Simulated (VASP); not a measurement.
# YCo4B: magnetic orders, part 2 of 3

Wanted: the lowest of several collinear orders of YCo4B. The start is a cell from a database of measured crystal structures.

VASP 6.6.1, plane waves and PAW; the level of theory is named at each step.

Still holding for the runs below: The magnetic state follows from one typed start and may not be the lowest.

So far. Step 2 (Magnetic order, start order ferro): The largest moment at the end is 1.60 μB, and the moments of the cell sum to 7.37 μB.

### 3. Magnetic order, start order antiferro

This step: PBE, spin-polarised, from moments of both signs; plane waves and PAW (Y_sv, Co, B) (VASP 6.6.1).

Input file INCAR:

```
SYSTEM = YCo4B
PREC = Normal
ENCUT = 390
EDIFF = 1E-06
NELM = 150
ISMEAR = -1
SIGMA = 0.05
LREAL = .FALSE.
ALGO = Normal
GGA = PE
NBANDS = 76
ISPIN = 2
MAGMOM = 0 0 2 2 2 -2 -2 -2 -2 2 0 0
LASPH = .TRUE.
LMAXMIX = 4
LORBIT = 11
LWAVE = .FALSE.
LCHARG = .TRUE.
KPAR = 4
AMIX = 0.2
BMIX = 1E-04
AMIX_MAG = 0.8
BMIX_MAG = 1E-04
```

Input file POSCAR:

```
YCo4B
1.0
    5.0200000000      0.0000000000      0.0000000000
   -2.5100000000      4.3474475270      0.0000000000
    0.0000000000      0.0000000000      6.8930000000
Y Co B
2 8 2
Direct
    0.0000000000      0.0000000000      0.5000000000
    0.0000000000      0.0000000000      0.0000000000
    0.3333333333      0.6666666667      0.0000000000
    0.6666666667      0.3333333333      0.0000000000
    0.5000000000      0.0000000000      0.2830000000
    0.5000000000      0.5000000000      0.2830000000
    0.0000000000      0.5000000000      0.2830000000
    0.0000000000      0.5000000000      0.7170000000
    0.5000000000      0.5000000000      0.7170000000
    0.5000000000      0.0000000000      0.7170000000
    0.3333333333      0.6666666667      0.5000000000
    0.6666666667      0.3333333333      0.5000000000
```

Input file KPOINTS:

```
Automatic mesh
0
Gamma
10 10 8
0 0 0
```

Potentials, in the order of the species: Y_sv, Co and B (PBE family, release 64).

Started as:

```
> mpirun -np 4 vasp_std
```

Output:

```text
[... set-up lines as in an earlier step ...]
 entering main loop
       N       E                     dE             d eps       ncg     rms          rms(c)
DAV:   1     0.754387497094E+03    0.75439E+03   -0.34246E+04 47120   0.130E+03
DAV:   2    -0.150730913432E+02   -0.76946E+03   -0.72175E+03 47120   0.348E+02
DAV:   3    -0.953539733934E+02   -0.80281E+02   -0.71258E+02 52840   0.127E+02
DAV:   4    -0.101399075890E+03   -0.60451E+01   -0.59432E+01 76184   0.289E+01
DAV:   5    -0.101593203746E+03   -0.19413E+00   -0.19332E+00 68728   0.447E+00    0.739E+01
DAV:   6    -0.956759687963E+02    0.59172E+01   -0.70122E+01 61180   0.834E+01    0.422E+01
DAV:   7    -0.108589753932E+03   -0.12914E+02   -0.45643E+01 61068   0.114E+02    0.715E+01
DAV:   8    -0.882031492987E+02    0.20387E+02   -0.50505E+01 67776   0.509E+01    0.355E+01
DAV:   9    -0.918431742601E+02   -0.36400E+01   -0.15321E+01 68860   0.521E+01    0.465E+01
DAV:  10    -0.866616050345E+02    0.51816E+01   -0.14886E+01 69580   0.373E+01    0.257E+01
DAV:  11    -0.862487235847E+02    0.41288E+00   -0.28145E+00 65232   0.151E+01    0.173E+01
DAV:  12    -0.860369052377E+02    0.21182E+00   -0.92897E-01 69400   0.110E+01    0.806E+00
DAV:  13    -0.861187990442E+02   -0.81894E-01   -0.75696E-01 72292   0.647E+00    0.908E+00
DAV:  14    -0.862068513207E+02   -0.88052E-01   -0.18965E-01 59320   0.516E+00    0.682E+00
DAV:  15    -0.861651375306E+02    0.41714E-01   -0.16814E-01 64620   0.530E+00    0.328E+00
DAV:  16    -0.861532407866E+02    0.11897E-01   -0.97800E-02 72960   0.280E+00    0.157E+00
DAV:  17    -0.861688735105E+02   -0.15633E-01   -0.50006E-02 59044   0.310E+00    0.130E+00
DAV:  18    -0.861713650606E+02   -0.24916E-02   -0.12016E-02 66240   0.112E+00    0.613E-01
DAV:  19    -0.861724442013E+02   -0.10791E-02   -0.24031E-03 61852   0.334E-01    0.538E-01
DAV:  20    -0.861732678327E+02   -0.82363E-03   -0.14364E-03 77816   0.491E-01    0.288E-01
DAV:  21    -0.861732648429E+02    0.29898E-05   -0.71716E-04 66272   0.201E-01    0.144E-01
DAV:  22    -0.861732678996E+02   -0.30567E-05   -0.26829E-04 68928   0.180E-01    0.849E-02
DAV:  23    -0.861732706854E+02   -0.27859E-05   -0.10694E-04 59128   0.731E-02    0.562E-02
DAV:  24    -0.861732774790E+02   -0.67936E-05   -0.31082E-05 62232   0.715E-02    0.253E-02
DAV:  25    -0.861732783184E+02   -0.83941E-06   -0.79279E-06 56344   0.281E-02
   1 F= -.86173278E+02 E0= -.86108091E+02  d E =-.130375E+00  mag=    -7.3728
```

Elapsed: 12 min, on 4 MPI ranks of Intel Xeon Platinum 8488C (Sapphire Rapids), shared host; peak memory 5.5 GiB.

Parts of OUTCAR (step 3):

```text
The static configuration has the point symmetry D_6h.

 Found    155 irreducible k-points:

   k-points           NKPTS =    155   k-points in BZ     NKDIM =    155   number of bands    NBANDS=     76

   NELECT =     100.0000    total number of electrons

 E-fermi :   7.8325

 spin component 1
 k-point     1 :       0.0000    0.0000    0.0000
  band No.  band energies     occupation
    ...
     44       7.6938      0.94120
     45       7.6938      0.94119
     46       7.7906      0.69784
     47       7.7907      0.69740
     48       7.7924      0.69049
     49       7.9803      0.04947
     50       7.9803      0.04941
     51       8.5841      0.00000
     52       8.5843      0.00000
     53       8.7304      0.00000
    ...

 k-point     2 :       0.1000   -0.0000    0.0000
  band No.  band energies     occupation
    ...
     42       7.5299      0.99765
     43       7.5856      0.99287
     44       7.6650      0.96609
     45       7.7075      0.92404
     46       7.7732      0.76608
     47       7.8836      0.26466
     48       7.9339      0.11622
     49       7.9882      0.04248
     50       8.1389      0.00218
     51       8.5653      0.00000
    ...

 k-point     3 :       0.0000    0.1000    0.0000
  band No.  band energies     occupation
    ...
     42       7.5299      0.99765
     43       7.5856      0.99288
     44       7.6649      0.96613
     45       7.7075      0.92407
     46       7.7731      0.76618
     47       7.8835      0.26506
     48       7.9340      0.11601
     49       7.9882      0.04252
     50       8.1389      0.00217
     51       8.5655      0.00000
    ...

 k-point     4 :       0.2000   -0.0000    0.0000
  band No.  band energies     occupation
    ...
     42       7.4124      0.99978
     43       7.5582      0.99587
     44       7.6182      0.98642
     45       7.7284      0.88906
     46       7.7498      0.83943
     47       7.9377      0.10860
     48       7.9790      0.05066
     49       7.9801      0.04963
     50       8.2052      0.00058
     51       8.5184      0.00000
    ...

  Total       -3.1563360     -3.1590873     -4.0184267      0.0000000      0.0000000      0.0000000
  in kB      -33.6161112    -33.6454133    -42.7976859      0.0000000      0.0000000      0.0000000
  external PRESSURE =     -36.6864035 kB  Pullay stress =       0.0000000 kB

 POSITION                                       TOTAL-FORCE (eV/Angst)
 -----------------------------------------------------------------------------------
      0.00000      0.00000      3.44650        -0.000000     -0.000000     -0.000000
      0.00000      0.00000      0.00000        -0.000000     -0.000000     -0.000000
     -0.00000      2.89830      0.00000        -0.000000      0.000124     -0.000000
      2.51000      1.44915      0.00000         0.000000     -0.000124     -0.000000
      2.51000      0.00000      1.95072         0.000000     -0.000000      0.391848
      1.25500      2.17372      1.95072        -0.000000     -0.000000      0.392042
     -1.25500      2.17372      1.95072         0.000000     -0.000000      0.392042
     -1.25500      2.17372      4.94228         0.000000     -0.000000     -0.392042
      1.25500      2.17372      4.94228        -0.000000     -0.000000     -0.392042
      2.51000      0.00000      4.94228        -0.000000     -0.000000     -0.391848
     -0.00000      2.89830      3.44650        -0.000000     -0.000046     -0.000000
      2.51000      1.44915      3.44650         0.000000      0.000046     -0.000000
 -----------------------------------------------------------------------------------
    total drift:                                0.000000      0.000000      0.000000

  FREE ENERGIE OF THE ION-ELECTRON SYSTEM (eV)
  ---------------------------------------------------
  free  energy   TOTEN  =       -86.1732783184 eV

  energy  without entropy=      -86.0429032032  energy(sigma->0) =      -86.10809076

 magnetization (x)
# of ion       s       p       d       f       tot
--------------------------------------------------
    1        0.006   0.056   0.145   0.004   0.211
    2        0.012   0.054   0.140   0.001   0.207
    3       -0.015   0.024  -1.608   0.000  -1.599
    4       -0.015   0.024  -1.608   0.000  -1.599
    5        0.003   0.021  -0.851   0.000  -0.827
    6        0.003   0.021  -0.850   0.000  -0.826
    7        0.003   0.021  -0.850   0.000  -0.826
    8        0.003   0.021  -0.850   0.000  -0.826
    9        0.003   0.021  -0.850   0.000  -0.826
   10        0.003   0.021  -0.851   0.000  -0.827
   11        0.009   0.039   0.000   0.000   0.048
   12        0.009   0.039   0.000   0.000   0.048
--------------------------------------------------
tot          0.023   0.363  -8.033   0.005  -7.642

[... 7 parts as in an earlier step ...]

[... 10 further parts left out ...]
```

This step gave:

| Property | Result |
| --- | --- |
| electronic cycles | 25 |
| moment of the cell, from the last line of the log | -7.373 μB |

Spin moment in the PAW sphere by atom:

```
atom  spin moment in the PAW sphere (μB)
  Y1                                0.21
  Y2                                0.21
 Co3                               -1.60
 Co4                               -1.60
 Co5                               -0.83
 Co6                               -0.83
 Co7                               -0.83
 Co8                               -0.83
 Co9                               -0.83
Co10                               -0.83
 B11                                0.05
 B12                                0.05
```

Force by atom:

```
atom  x (eV/Å)  y (eV/Å)  z (eV/Å)   size
  Y1     0.000     0.000     0.000  0.000
  Y2     0.000     0.000     0.000  0.000
 Co3     0.000     0.000     0.000  0.000
 Co4     0.000     0.000     0.000  0.000
 Co5     0.000     0.000     0.392  0.392
 Co6     0.000     0.000     0.392  0.392
 Co7     0.000     0.000     0.392  0.392
 Co8     0.000     0.000    -0.392  0.392
 Co9     0.000     0.000    -0.392  0.392
Co10     0.000     0.000    -0.392  0.392
 B11     0.000     0.000     0.000  0.000
 B12     0.000     0.000     0.000  0.000
```

Spin density in the ac plane at fractional y = 0.000, with atoms of Y and Co within 0.2 Å of it.

Ten even steps from '0' (-1.2 e/Å³) to '9' (0.1 e/Å³), each cell a mean:
```
99999999999999
99999999999999
99999999999999
99999876899999
99999731589999
99999720589999
99999865799999
99999998999999
99999999999999
99999999999999
99999999999999
99999977899999
99999842699999
99999720489999
99999854799999
99999988999999
99999999999999
99999999999999
99999999999999
```
Columns run along a (5.0 Å), rows up along c (6.9 Å). Atoms in or near the plane, at fractional coordinates: Y at (0.00, 0.50), Y at (0.00, 0.00), Co at (0.50, 0.28), Co at (0.50, 0.72).

Valence density in the ac plane at fractional y = 0.000, with atoms of Y and Co within 0.2 Å of it. It is the smooth field of the valence electrons, not physical close to the nuclei.

Ten even steps from '0' (0.1 e/Å³) to '9' (8.5 e/Å³), each cell a mean:
```
43100000000024
21000000000002
00000000000000
00000023100000
00000268400000
00000279410000
00000134200000
21000000000012
43100000000024
53100000000024
32000000000013
10000011100001
00000157300000
00000279510000
00000145200000
00000001000000
10000000000001
32000000000013
53100000000024
```
Columns run along a (5.0 Å), rows up along c (6.9 Å). Atoms in or near the plane, at fractional coordinates: Y at (0.00, 0.50), Y at (0.00, 0.00), Co at (0.50, 0.28), Co at (0.50, 0.72).

The largest moment at the end is 1.60 μB, and the moments of the cell sum to -7.37 μB.

### 4. Magnetic order, start order antiferro

Changes to INCAR since step 3:

```diff
@@ -12,3 +12,3 @@
 ISPIN = 2
-MAGMOM = 0 0 2 2 2 -2 -2 -2 -2 2 0 0
+MAGMOM = 0 0 2 2 -2 2 -2 -2 -2 2 0 0
 LASPH = .TRUE.
@@ -17,3 +17,3 @@
 LWAVE = .FALSE.
-LCHARG = .TRUE.
+LCHARG = .FALSE.
 KPAR = 4
```

POSCAR is that of step 3.

KPOINTS is that of step 3.

Started as:

```
> mpirun -np 4 vasp_std
```

Output:

```text
[... set-up lines as in an earlier step ...]
 entering main loop
       N       E                     dE             d eps       ncg     rms          rms(c)
DAV:   1     0.754601042987E+03    0.75460E+03   -0.34240E+04 47120   0.130E+03
DAV:   2    -0.150437914985E+02   -0.76964E+03   -0.72193E+03 47120   0.349E+02
DAV:   3    -0.952660451122E+02   -0.80222E+02   -0.71252E+02 52960   0.127E+02
DAV:   4    -0.101312704782E+03   -0.60467E+01   -0.59445E+01 75100   0.289E+01
[...]
DAV:  27    -0.861732797264E+02    0.32329E-05   -0.16526E-05 62872   0.451E-02    0.367E-02
DAV:  28    -0.861732776419E+02    0.20845E-05   -0.75431E-06 54364   0.260E-02    0.259E-02
DAV:  29    -0.861732782395E+02   -0.59764E-06   -0.70010E-06 42676   0.362E-02
   1 F= -.86173278E+02 E0= -.86108116E+02  d E =-.130324E+00  mag=    -7.3727
```

Elapsed: 13 min, on 4 MPI ranks; peak memory 5.5 GiB.

Parts of OUTCAR (step 4):

```text
  Total       -3.1037896     -3.1059969     -3.9669244      0.0019115      0.0000000      0.0000000
  in kB      -33.0564728    -33.0799809    -42.2491677      0.0203586      0.0000000      0.0000000
  external PRESSURE =     -36.1285405 kB  Pullay stress =       0.0000000 kB

 POSITION                                       TOTAL-FORCE (eV/Angst)
 -----------------------------------------------------------------------------------
      0.00000      0.00000      3.44650         0.000000      0.000000      0.000000
      0.00000      0.00000      0.00000         0.000000      0.000000      0.000000
     -0.00000      2.89830      0.00000         0.000044      0.000026      0.000000
      2.51000      1.44915      0.00000        -0.000044     -0.000026      0.000000
      2.51000      0.00000      1.95072         0.000000      0.000000      0.392472
      1.25500      2.17372      1.95072        -0.000000      0.000000      0.392409
     -1.25500      2.17372      1.95072         0.000000      0.000000      0.392423
     -1.25500      2.17372      4.94228         0.000000      0.000000     -0.392423
      1.25500      2.17372      4.94228        -0.000000      0.000000     -0.392472
      2.51000      0.00000      4.94228         0.000000      0.000000     -0.392409
     -0.00000      2.89830      3.44650         0.000048      0.000028      0.000000
      2.51000      1.44915      3.44650        -0.000048     -0.000028      0.000000
 -----------------------------------------------------------------------------------
    total drift:                                0.000000      0.000000      0.000000

  FREE ENERGIE OF THE ION-ELECTRON SYSTEM (eV)
  ---------------------------------------------------
  free  energy   TOTEN  =       -86.1732782395 eV

  energy  without entropy=      -86.0429542423  energy(sigma->0) =      -86.10811624

 magnetization (x)
# of ion       s       p       d       f       tot
--------------------------------------------------
    1        0.006   0.056   0.145   0.004   0.211
    2        0.012   0.054   0.140   0.001   0.207
    3       -0.015   0.024  -1.609   0.000  -1.600
    4       -0.015   0.024  -1.609   0.000  -1.600
    5        0.003   0.021  -0.850   0.000  -0.826
    6        0.003   0.021  -0.850   0.000  -0.826
    7        0.003   0.021  -0.850   0.000  -0.826
    8        0.003   0.021  -0.850   0.000  -0.826
    9        0.003   0.021  -0.850   0.000  -0.826
   10        0.003   0.021  -0.850   0.000  -0.826
   11        0.009   0.039   0.000   0.000   0.048
   12        0.009   0.039   0.000   0.000   0.048
--------------------------------------------------
tot          0.023   0.363  -8.034   0.005  -7.643

[... 2 parts as in an earlier step ...]

[... 1 further part left out ...]
[key lines of the parts left out:]
E-fermi :   7.8325
```

The largest moment at the end is 1.60 μB, and the moments of the cell sum to -7.37 μB.

### 5. Magnetic order, start order antiferro

Changes to INCAR since step 4:

```diff
@@ -12,3 +12,3 @@
 ISPIN = 2
-MAGMOM = 0 0 2 2 -2 2 -2 -2 -2 2 0 0
+MAGMOM = 0 0 2 -2 -2 2 -2 2 -2 2 0 0
 LASPH = .TRUE.
```

POSCAR is that of step 4.

KPOINTS is that of step 4.

Started as:

```
> mpirun -np 4 vasp_std
```

Output:

```text
[... set-up lines as in an earlier step ...]
 entering main loop
       N       E                     dE             d eps       ncg     rms          rms(c)
DAV:   1     0.754542164634E+03    0.75454E+03   -0.34277E+04 69008   0.130E+03
DAV:   2    -0.150349580239E+02   -0.76958E+03   -0.72196E+03 69012   0.349E+02
DAV:   3    -0.952350444150E+02   -0.80200E+02   -0.71281E+02 77564   0.127E+02
DAV:   4    -0.101264113932E+03   -0.60291E+01   -0.59273E+01110060   0.290E+01
[...]
DAV:  26    -0.858012114722E+02   -0.10888E-04   -0.11286E-04105268   0.109E-01    0.168E-02
DAV:  27    -0.858012130702E+02   -0.15980E-05   -0.22839E-05 98276   0.333E-02    0.110E-02
DAV:  28    -0.858012130179E+02    0.52225E-07   -0.30126E-06 43688   0.138E-02
   1 F= -.85801213E+02 E0= -.85736689E+02  d E =-.129049E+00  mag=    -0.0000
```

Run time: 18 min. Hardware: 4 MPI ranks; peak memory 7.8 GiB; 71 min of CPU time.

(Continued in part 3 of 3.)

[Lines on the potential files, build, host, timing and source positions are cut from VASP's logs without a mark.]

[Logs are printed without paths, hosts, clocks, repeated set-up lines and the standing remarks that a program may print on its own settings, such as how far it seeks lower states.]

[Hosts, paths, dates, database ids (printed as entryN), source tags and the programs' standing remarks are cut or masked in the printed files.]

[Runs that stopped without an error message from VASP are left out.]

[In band tables of VASP the shares of atoms and orbitals are scaled to a sum of 1 inside the atoms' spheres.]
